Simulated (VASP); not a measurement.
# Ti3Pd5 (P4/mmm) in VASP: single point with PBEsol

Aim: the single point of Ti3Pd5 with PBEsol.

Program: VASP 6.6.1. These are calculated values, not measurements. Logs are shortened: lines on timing, memory, paths and dates and some standing lists are left out, and cuts for length are marked.

## 1. The cell of the first run

Symmetry: P4/mmm, No. 123, tetragonal system. The conventional cell has a = 3.271 Å, b = 3.271 Å, c = 11.464 Å, α = 90.00°, β = 90.00°, γ = 90.00°. Ti (site symmetry 4mm) has 9 Pd at 2.72 to 2.87 Å and 5 Ti at 2.87 to 3.27 Å within 3.6 Å. Ti (site symmetry 4/mmm) has 10 Pd at 2.72 to 2.87 Å and 4 Ti at 3.27 Å within 3.6 Å. Pd (site symmetry 4mm) has 5 Ti at 2.72 to 2.87 Å and 9 Pd at 2.72 to 3.27 Å within 3.6 Å. Within 3.6 Å of Pd (site symmetry 4/mmm) lie 8 Ti at 2.72 Å and 6 Pd at 2.87 to 3.27 Å. Pd (site symmetry 4mm) has 5 Ti at 2.72 to 2.87 Å and 9 Pd at 2.72 to 3.27 Å within 3.6 Å.

## 2. Single point, PBEsol

Input file POSCAR:

```
Ti3Pd5
1.0
    3.2708500000      0.0000000000      0.0000000000
    0.0000000000      3.2708500000      0.0000000000
    0.0000000000      0.0000000000     11.4635130000
Ti Pd
3 5
Direct
    0.5000000000      0.5000000000      0.1250000000
    0.5000000000      0.5000000000      0.8750000000
    0.0000000000      0.0000000000      0.5000000000
    0.0000000000      0.0000000000      0.2500000000
    0.0000000000      0.0000000000      0.7500000000
    0.0000000000      0.0000000000      0.0000000000
    0.5000000000      0.5000000000      0.3750000000
    0.5000000000      0.5000000000      0.6250000000
```

Input file INCAR.step1:

```
SYSTEM = Ti3Pd5
PREC = Accurate ; ENCUT = 520
EDIFF = 1E-7 ; ISMEAR = 1
SIGMA = 0.0807 ; LREAL = .FALSE.
LASPH = .TRUE. ; NELM = 60
ALGO = Normal ; ISIF = 2
LWAVE = .FALSE. ; LCHARG = .TRUE.
LMAXMIX = 4 ; GGA = PS
NBANDS = 53
```

Input file KPOINTS.step1:

```
regular mesh
0
G
  8 8 3
  0 0 0
```

Input file INCAR.step2:

```
SYSTEM = Ti3Pd5
PREC = Accurate ; ENCUT = 520
EDIFF = 1E-7 ; ISMEAR = -5
SIGMA = 0.0807 ; LREAL = .FALSE.
LASPH = .TRUE. ; NELM = 60
ALGO = Normal ; ISIF = 2
LWAVE = .FALSE. ; LCHARG = .FALSE.
LMAXMIX = 4 ; GGA = PS
LORBIT = 10 ; NEDOS = 1001
ICHARG = 11
```

Input file KPOINTS.step2:

```
regular mesh
0
G
  12 12 5
  0 0 0
```

Potentials or basis: VASP PAW PBE potentials, release 64 (Ti_sv, Pd).

Run with:

```
$ cat potpaw_PBE.64/Ti_sv/POTCAR potpaw_PBE.64/Pd/POTCAR > POTCAR
$ cp INCAR.step1 INCAR
$ cp KPOINTS.step1 KPOINTS
$ mpirun -np 1 vasp_std > vasp.out
$ cp INCAR.step2 INCAR
$ cp KPOINTS.step2 KPOINTS
$ mpirun -np 1 vasp_std > vasp.out
```

OUTCAR:

```text
SYSTEM = Ti3Pd5
   PREC = Accurate
   ENCUT = 520
   EDIFF = 1E-7
   ISMEAR = -5
   LREAL = .FALSE.
   LASPH = .TRUE.
   NELM = 60
   ISIF = 2
   GGA = PS
   LORBIT = 10
   ICHARG = 11

 ion  position               nearest neighbor table
   1  0.500  0.500  0.125-   4 2.72   6 2.72   4 2.72   6 2.72   4 2.72   6 2.72   4 2.72   6 2.72
                             2 2.87   7 2.87
   2  0.500  0.500  0.875-   5 2.72   6 2.72   5 2.72   6 2.72   5 2.72   6 2.72   5 2.72   6 2.72
                             1 2.87   8 2.87
   3  0.000  0.000  0.500-   7 2.72   8 2.72   7 2.72   8 2.72   7 2.72   8 2.72   7 2.72   8 2.72
                             4 2.87   5 2.87
   4  0.000  0.000  0.250-   1 2.72   7 2.72   1 2.72   7 2.72   1 2.72   7 2.72   1 2.72   7 2.72
                             6 2.87   3 2.87
   5  0.000  0.000  0.750-   2 2.72   8 2.72   2 2.72   8 2.72   2 2.72   8 2.72   2 2.72   8 2.72
                             6 2.87   3 2.87
   6  0.000  0.000  0.000-   1 2.72   2 2.72   1 2.72   2 2.72   1 2.72   2 2.72   1 2.72   2 2.72
                             4 2.87   5 2.87
   7  0.500  0.500  0.375-   3 2.72   4 2.72   3 2.72   4 2.72   3 2.72   4 2.72   3 2.72   4 2.72
                             1 2.87   8 2.87
   8  0.500  0.500  0.625-   3 2.72   5 2.72   3 2.72   5 2.72   3 2.72   5 2.72   3 2.72   5 2.72
                             2 2.87   7 2.87

  LATTYP: Found a simple tetragonal cell.
 ALAT       =     3.2708500000
 C/A-ratio  =     3.5047504471

  Lattice vectors:

 A1 = (   3.2708500000,   0.0000000000,   0.0000000000)
 A2 = (   0.0000000000,   3.2708500000,   0.0000000000)
 A3 = (   0.0000000000,   0.0000000000,  11.4635130000)

Analysis of symmetry for initial positions (statically):
=====================================================================
 Subroutine PRICEL returns:
 Original cell was already a primitive cell.

 Routine SETGRP: Setting up the symmetry group for a
 simple tetragonal supercell.

 Subroutine GETGRP returns: Found 16 space group operations
 (whereof 16 operations were pure point group operations)
 out of a pool of 16 trial point group operations.

The static configuration has the point symmetry D_4h.

Analysis of symmetry for dynamics (positions and initial velocities):
=====================================================================
 Subroutine PRICEL returns:
 Original cell was already a primitive cell.

 Routine SETGRP: Setting up the symmetry group for a
 simple tetragonal supercell.

 Subroutine GETGRP returns: Found 16 space group operations
 (whereof 16 operations were pure point group operations)
 out of a pool of 16 trial point group operations.

The dynamic configuration has the point symmetry D_4h.

 Subroutine INISYM returns: Found 16 space group operations
 (whereof 16 operations are pure point group operations),
 and found     1 'primitive' translations

----------------------------------------------------------------------------------------

                                     Primitive cell

  volume of cell :     122.6419

  direct lattice vectors                    reciprocal lattice vectors
     3.270850000  0.000000000  0.000000000     0.305730926  0.000000000  0.000000000
     0.000000000  3.270850000  0.000000000     0.000000000  0.305730926  0.000000000
     0.000000000  0.000000000 11.463513000     0.000000000  0.000000000  0.087233294

  length of vectors
     3.270850000  3.270850000 11.463513000     0.305730926  0.305730926  0.087233294

  position of ions in fractional coordinates (direct lattice)
     0.500000000  0.500000000  0.125000000
     0.500000000  0.500000000  0.875000000
     0.000000000  0.000000000  0.500000000
     0.000000000  0.000000000  0.250000000
     0.000000000  0.000000000  0.750000000
     0.000000000  0.000000000  0.000000000
     0.500000000  0.500000000  0.375000000
     0.500000000  0.500000000  0.625000000

  ion indices of the primitive-cell ions
   primitive index   ion index
                 1           1
                 2           2
                 3           3
                 4           4
                 5           5
                 6           6
                 7           7
                 8           8

----------------------------------------------------------------------------------------

 KPOINTS: regular mesh

Automatic generation of k-mesh.
 Grid dimensions read from file:
 generate k-points for:   12   12    5

 Generating k-lattice:

  Cartesian coordinates                     Fractional coordinates (reciprocal lattice)
     0.025477577  0.000000000  0.000000000     0.083333333  0.000000000  0.000000000
     0.000000000  0.025477577  0.000000000     0.000000000  0.083333333  0.000000000
     0.000000000  0.000000000  0.017446659     0.000000000  0.000000000  0.200000000

  Length of vectors
     0.025477577  0.025477577  0.017446659

  Shift w.r.t. Gamma in fractional coordinates (k-lattice)
     0.000000000  0.000000000  0.000000000

 TETIRR: Found   1086 inequivalent tetrahedra from     4320

 Subroutine IBZKPT returns following result:
 ===========================================

 Found     84 irreducible k-points:

 Following reciprocal coordinates:
            Coordinates               Weight
  0.000000  0.000000  0.000000      1.000000
  0.083333  0.000000  0.000000      4.000000
  0.166667  0.000000  0.000000      4.000000
  0.250000  0.000000  0.000000      4.000000
  0.333333  0.000000  0.000000      4.000000
  0.416667  0.000000  0.000000      4.000000
[... 16 lines left out ...]
  0.333333  0.333333  0.000000      4.000000
  0.416667  0.333333  0.000000      8.000000
 [... further k-points ...]
   k-points           NKPTS =     84   k-points in BZ     NKDIM =     84   number of bands    NBANDS=     51
   number of dos      NEDOS =   1001   number of ions     NIONS =      8
   total plane-waves  NPLWV =  51840
   dimension x,y,z NGX =    24 NGY =   24 NGZ =   90
   dimension x,y,z NGXF=    48 NGYF=   48 NGZF=  180
   ions per type =               3   5
   NGX,Y,Z   is equivalent  to a cutoff of  12.20, 12.20, 13.05 a.u.
   NGXF,Y,Z  is equivalent  to a cutoff of  24.40, 24.40, 26.10 a.u.
 SYSTEM =  Ti3Pd5
   PREC   = accura    normal or accurate (medium, high low for compatibility)
   ISTART =      0    job   : 0-new  1-cont  2-samecut
   ICHARG =     11    charge: 1-file 2-atom 10-const
   ISPIN  =      1    spin polarized calculation?
   LNONCOLLINEAR =      F non collinear calculations
   LSORBIT =      F    spin-orbit coupling
   LASPH  =      T    aspherical Exc in radial PAW
   ENCUT  =  520.0 eV  38.22 Ry    6.18 a.u.   6.08  6.08 21.31*2*pi/ulx,y,z
   NELM   =     60;   NELMIN=  2; NELMDL=  0     # of ELM steps
   EDIFF  = 0.1E-06   stopping-criterion for ELM
   LREAL  =      F    real-space projection
   EDIFFG = 0.1E-05   stopping-criterion for IOM
   NSW    =      0    number of steps for IOM
   IBRION =     -1    ionic relax: 0-MD 1-quasi-New 2-CG
   NFREE  =      0    steps in history (QN), initial steepest desc. (CG)
   ISIF   =      2    stress and relaxation
   ISYM   =      2    0-nonsym 1-usesym 2-fastsym
   POTIM  = 0.5000    time-step for ionic-motion
   TEBEG  =    0.0;   TEEND  =   0.0 temperature during run
   PSTRESS=    0.0 pullay stress
   NELECT =      86.0000    total number of electrons
   NUPDOWN=      -1.0000    fix difference up-down
   EMIN   =  10.00;   EMAX   =-10.00  energy-range for DOS
   EFERMI =   0.00;   METHOD = LEGACY
   ISMEAR =    -5;   SIGMA  =   0.08  broadening in eV -4-tet -1-fermi 0-gaus
   EFERMI_NEDOS =   21; number of points for ismear=-14 and -15
   IALGO  =     38    algorithm
   IMIX   =      4    mixing-type and parameters
     AMIX     =   0.40;   BMIX     =  1.00
     AMIX_MAG =   1.60;   BMIX_MAG =  1.00
  volume/ion in A,a.u.               =      15.33       103.45
  Fermi-wavevector in a.u.,A,eV,Ry     =   1.454436  2.748486 28.781553  2.115384
  Thomas-Fermi vector in A             =   2.571587
   LORBIT       =     10    0 simple, 1 ext, 2 COOP (PROOUT), +10 PAW based schemes
   GGA     = PS    functional components
   LHFCALC =     F    Hartree Fock is set to
   AEXX    =    0.0000 exact exchange contribution
   IVDW    =     0    specifies the selected vdW correction
   LEPSILON=     F    determine dielectric tensor
   LRPA    =     F    only Hartree local field effects (RPA)
 non-spin polarized calculation
 Fermi weights with tetrahedron method with Bloechl corrections
  energy-cutoff  :      520.00
  volume of cell :      122.64
 maximum number of plane-waves:      3344

 number of electron      86.0000029 magnetization

 Free energy of the ion-electron system (eV)
  ---------------------------------------------------
  ext. energy  EPLUGINS =         0.00000000
  ---------------------------------------------------
  free energy    TOTEN  =       -59.40562963 eV

  energy without entropy =      -59.40562963  energy(sigma->0) =      -59.40562963

 E-fermi :   9.7799     XC(G=0): -12.8153

 val. band max:        9.7786845923   @ k =   0.5000   0.4167   0.2000
 cond. band min:       9.7657660469   @ k =   0.0000   0.0000   0.2000
 fundamental gap:     -0.0129185453
 Fermi energy:         9.7798616271

 k-point     1 :       0.0000    0.0000    0.0000
  band No.  band energies     occupation
      1     -47.4839      2.00000
      2     -47.4588      2.00000
      3     -47.3864      2.00000
      4     -23.8784      2.00000
      5     -23.7703      2.00000
      6     -23.7703      2.00000
[... 43 lines left out ...]
     50      10.8610      0.00000
     51      11.4842      0.00000
[... 1240 lines left out ...]
     50      11.5276      0.00000
     51      11.6209      0.00000

 [... further k-points ...]

------------------------ aborting loop because EDIFF is reached ----------------------------------------

  FORCE on cell =-STRESS in cart. coord.  units (eV):
  Direction    XX          YY          ZZ          XY          YZ          ZX
  --------------------------------------------------------------------------------------
  -------------------------------------------------------------------------------------
  Total       -1.6863021     -1.6863021     -4.7305764      0.0000000      0.0000000      0.0000000
  in kB      -22.0296190    -22.0296190    -61.7995987      0.0000000      0.0000000      0.0000000
  external PRESSURE =     -35.2862789 kB  Pullay stress =       0.0000000 kB

 VOLUME and BASIS-vectors are now :
 -----------------------------------------------------------------------------
  energy-cutoff  :      520.00
  volume of cell :      122.64
      direct lattice vectors                 reciprocal lattice vectors
     3.270850000  0.000000000  0.000000000     0.305730926  0.000000000  0.000000000
     0.000000000  3.270850000  0.000000000     0.000000000  0.305730926  0.000000000
     0.000000000  0.000000000 11.463513000     0.000000000  0.000000000  0.087233294

 POSITION                                       TOTAL-FORCE (eV/Angst)
 -----------------------------------------------------------------------------------
      1.63542      1.63542      1.43294        -0.000000     -0.000000      1.704659
      1.63542      1.63542     10.03057        -0.000000     -0.000000     -1.704659
      0.00000      0.00000      5.73176        -0.000000      0.000000      0.000000
      0.00000      0.00000      2.86588        -0.000000      0.000000     -1.246644
      0.00000      0.00000      8.59763        -0.000000      0.000000      1.246644
      0.00000      0.00000      0.00000        -0.000000      0.000000      0.000000
      1.63542      1.63542      4.29882        -0.000000     -0.000000      0.810702
      1.63542      1.63542      7.16470         0.000000      0.000000     -0.810702
 -----------------------------------------------------------------------------------
    total drift:                                0.000000     -0.000000     -0.000000

  FREE ENERGIE OF THE ION-ELECTRON SYSTEM (eV)
  ---------------------------------------------------
  free  energy   TOTEN  =       -59.4056296328 eV

  energy  without entropy=      -59.4056296328  energy(sigma->0) =      -59.40562963

 total charge

# of ion       s       p       d       tot
------------------------------------------
    1        2.223   6.148   1.789  10.160
    2        2.223   6.148   1.789  10.160
    3        2.217   6.143   1.784  10.143
    4        0.552   0.510   8.491   9.553
    5        0.552   0.510   8.491   9.553
    6        0.625   0.584   8.436   9.644
    7        0.558   0.502   8.494   9.554
    8        0.558   0.502   8.494   9.554
--------------------------------------------------
tot          9.508  21.046  47.767  78.321
```

Wall time 13 min (1 thread of Intel Xeon Platinum 8259CL at 2.50GHz (Skylake/Cascade Lake), shared host); peak memory 0.5 GiB.

Results:

- Valence electrons inside the program's atomic spheres: Ti 10.16, 10.14 (each value once); Pd 9.55, 9.64 (each value once)

Caveat: the PAW data sets were made with another functional, which shifts forces and pressure a little.
